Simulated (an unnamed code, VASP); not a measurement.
# Al5HO8: VASP beside the unnamed code, part 3 of 3

One calculation is typed for both programs; each brings its own data sets. How far apart do they land? Of the first pair: The structure shown is the start of the unnamed-code relaxation below; VASP solves that cell, so the two are compared at the walk's first step.

VASP 6.6.1 and the unnamed code.

So far. Step 3 (VASP: single point, PBE with D3(BJ), start cell, pair 1): The run ends at a pressure of -1.48 GPa, with forces up to 0.44 eV/Å.

### Step 6. VASP: single point, PBE with D3(BJ), relaxed cell, pair 2

Level of this step: PBE with D3(BJ); plane waves and PAW (Al, O, H) (VASP).

The same cell, functional, mesh and smearing now go to VASP, with its own data sets.

INCAR

```
SYSTEM = Al5HO8
PREC = Accurate
ENCUT = 600
EDIFF = 1E-06
NELM = 120
ISMEAR = -1
SIGMA = 0.05
LREAL = .FALSE.
ALGO = Normal
GGA = PE
IVDW = 12
NBANDS = 84
LORBIT = 11
LWAVE = .FALSE.
LCHARG = .FALSE.
ISIF = 2
LASPH = .TRUE.
GGA_COMPAT = .FALSE.
EFERMI = MIDGAP
KPAR = 4
```

POSCAR

```
Al5HO8
1.0
    5.6016585634      0.0000000000      0.0000000000
   -2.8008292817      4.8511786192      0.0000000000
    0.0000000000      0.0000000000      8.7769678154
Al O H
10 16 2
Direct
    0.1657128475      0.3314256951      0.6419803193
    0.8342871525      0.6685743049      0.1419803193
    0.3333333333      0.6666666667      0.9609982205
    0.6666666667      0.3333333333      0.4609982205
    0.6666666667      0.3333333333      0.8488609746
    0.3333333333      0.6666666667      0.3488609746
    0.1657128475      0.8342871525      0.6419803193
    0.8342871525      0.1657128475      0.1419803193
    0.6685743049      0.8342871525      0.6419803193
    0.3314256951      0.1657128475      0.1419803193
    0.4853954910      0.9707909820      0.5064924819
    0.5146045090      0.0292090180      0.0064924819
    0.8342581225      0.6685162449      0.7453266749
    0.1657418775      0.3314837551      0.2453266749
    0.3333333333      0.6666666667      0.7536350333
    0.6666666667      0.3333333333      0.2536350333
    0.0000000000      0.0000000000      0.0219020519
    0.0000000000      0.0000000000      0.5219020519
    0.5146045090      0.4853954910      0.0064924819
    0.4853954910      0.5146045090      0.5064924819
    0.9707909820      0.4853954910      0.0064924819
    0.0292090180      0.5146045090      0.5064924819
    0.3314837551      0.1657418775      0.7453266749
    0.6685162449      0.8342581225      0.2453266749
    0.8342581225      0.1657418775      0.7453266749
    0.1657418775      0.8342581225      0.2453266749
    0.0000000000      0.0000000000      0.4092852914
    0.0000000000      0.0000000000      0.9092852914
```

KPOINTS

```
Automatic mesh
0
Gamma
3 3 2
0 0 0
```

PAW data sets: Al, O and H (PBE family, release 64).

Run with:

```bash
mpirun -np 4 vasp_std
```

The log of the run:

```text
[banner, memory and clock lines left out]
running    4 mpi-ranks, on    1 nodes
[...]
[... a notice as in an earlier step ...]

 LDA part: xc-table for (Slater+PW92), standard interpolation
 POSCAR, INCAR and KPOINTS ok, starting setup
[...]
entering main loop
       N       E                     dE             d eps       ncg     rms          rms(c)
DAV:   1     0.722088203853E+03    0.72209E+03   -0.72702E+04  1008   0.161E+03
DAV:   2    -0.175687733360E+03   -0.89778E+03   -0.87002E+03  1232   0.329E+02
DAV:   3    -0.224231226674E+03   -0.48543E+02   -0.48304E+02  1216   0.795E+01
DAV:   4    -0.224753254451E+03   -0.52203E+00   -0.52094E+00  1192   0.906E+00
[...]
DAV:  13    -0.201942226099E+03   -0.14767E-04   -0.13001E-04  1200   0.427E-02    0.103E-02
DAV:  14    -0.201942225688E+03    0.41065E-06   -0.13167E-05  1168   0.135E-02    0.623E-03
DAV:  15    -0.201942226658E+03   -0.96942E-06   -0.25316E-06   888   0.718E-03
   1 F= -.20775731E+03 E0= -.20775731E+03  d E =-.710981E-22
```

From OUTCAR (step 6):

```text
 Edisp (eV)   -5.81508

  Total      -0.59474    -0.59474    -0.60747     0.00000    -0.00000     0.00000
  in kB      -3.99514    -3.99514    -4.08065     0.00000    -0.00000     0.00000
  external pressure =       -4.02 kB  Pullay stress =        0.00 kB

 POSITION                                       TOTAL-FORCE (eV/Angst)
 -----------------------------------------------------------------------------------
     -0.00000      1.60781      5.63464         0.000000     -0.008657      0.005922
      2.80083      3.24337      1.24616         0.000000      0.008657      0.005922
     -0.00000      3.23412      8.43465         0.000000     -0.000000     -0.011979
      2.80083      1.61706      4.04617         0.000000     -0.000000     -0.011979
      2.80083      1.61706      7.45043         0.000000     -0.000000      0.007097
     -0.00000      3.23412      3.06194         0.000000      0.000000      0.007097
     -1.40843      4.04728      5.63464        -0.007497      0.004329      0.005922
      4.20926      0.80390      1.24616         0.007497     -0.004329      0.005922
      1.40843      4.04728      5.63464         0.007497      0.004329      0.005922
      1.39240      0.80390      1.24616        -0.007497     -0.004329      0.005922
      0.00000      4.70948      4.44547         0.000000     -0.001198     -0.003663
      2.80083      0.14170      0.05698         0.000000      0.001198     -0.003663
      2.80083      3.24309      6.54171         0.000000     -0.013597      0.001857
     -0.00000      1.60809      2.15322         0.000000      0.013597      0.001857
[...]
-----------------------------------------------------------------------------------
    total drift:                                0.000000      0.000000     -0.001529

  FREE ENERGIE OF THE ION-ELECTRON SYSTEM (eV)
  ---------------------------------------------------
  free  energy   TOTEN  =      -207.7573054952 eV

  energy  without entropy=     -207.7573054952  energy(sigma->0) =     -207.75730550

[... 1 part as in an earlier step ...]

[... 2 further parts left out ...]
[key lines of the parts left out:]
E-fermi :   8.3314
```

The run ends at a pressure of -0.40 GPa, with forces up to 0.049 eV/Å.

### Step 7. Differences

What differs besides the data sets and the points named for the pairs above, as far as they apply: the cutoff is 420 eV in the unnamed code and 600 eV in VASP; the unnamed code's pressure holds a Pulay correction, VASP's none. Total energies have different zeros and are not compared.

Both answers:

```csv
quantity,unnamed code,VASP,difference
pressure (GPa),-0.04,-0.40,+0.36
gap on the k mesh (eV),4.978,4.971,+0.007
```

The largest component of a force difference here is 52 meV/Å. A gap on the mesh is an upper bound, since the band edges may lie between its points.

### Step 8. Outcome

```yaml
r_m_s_force_difference_single_point_pbe_with_d3_bj_start_cell_pair_1: 14 meV/Å
difference_in_gap_on_the_k_mesh_single_point_pbe_with_d3_bj_relaxed_cell_pair_2: 0.0073 eV
r_m_s_force_difference_single_point_pbe_with_d3_bj_relaxed_cell_pair_2: 12 meV/Å
```

In words: The r.m.s. force difference is 14 meV/Å (single point, PBE with D3(BJ), start cell, pair 1), beyond the 12 meV/Å picked in this series as the mark of a large difference. What causes the difference of the single point, PBE with D3(BJ), start cell, pair 1 pair stays open here. Such differences can come from data sets, numerical settings and the points named under the comparisons, not from the functional's error against experiment.

[Lines on the potential files, build, host, timing and source positions are cut from VASP's logs without a mark.]

[Logs are printed without paths, hosts, clocks, repeated set-up lines and the standing remarks that a program may print on its own settings, such as how far it seeks lower states.]

[Hosts, paths, dates, database ids (printed as entryN), source tags and the programs' standing remarks are cut or masked in the printed files.]

[VASP runs that did not converge can be left out without a line of their own.]
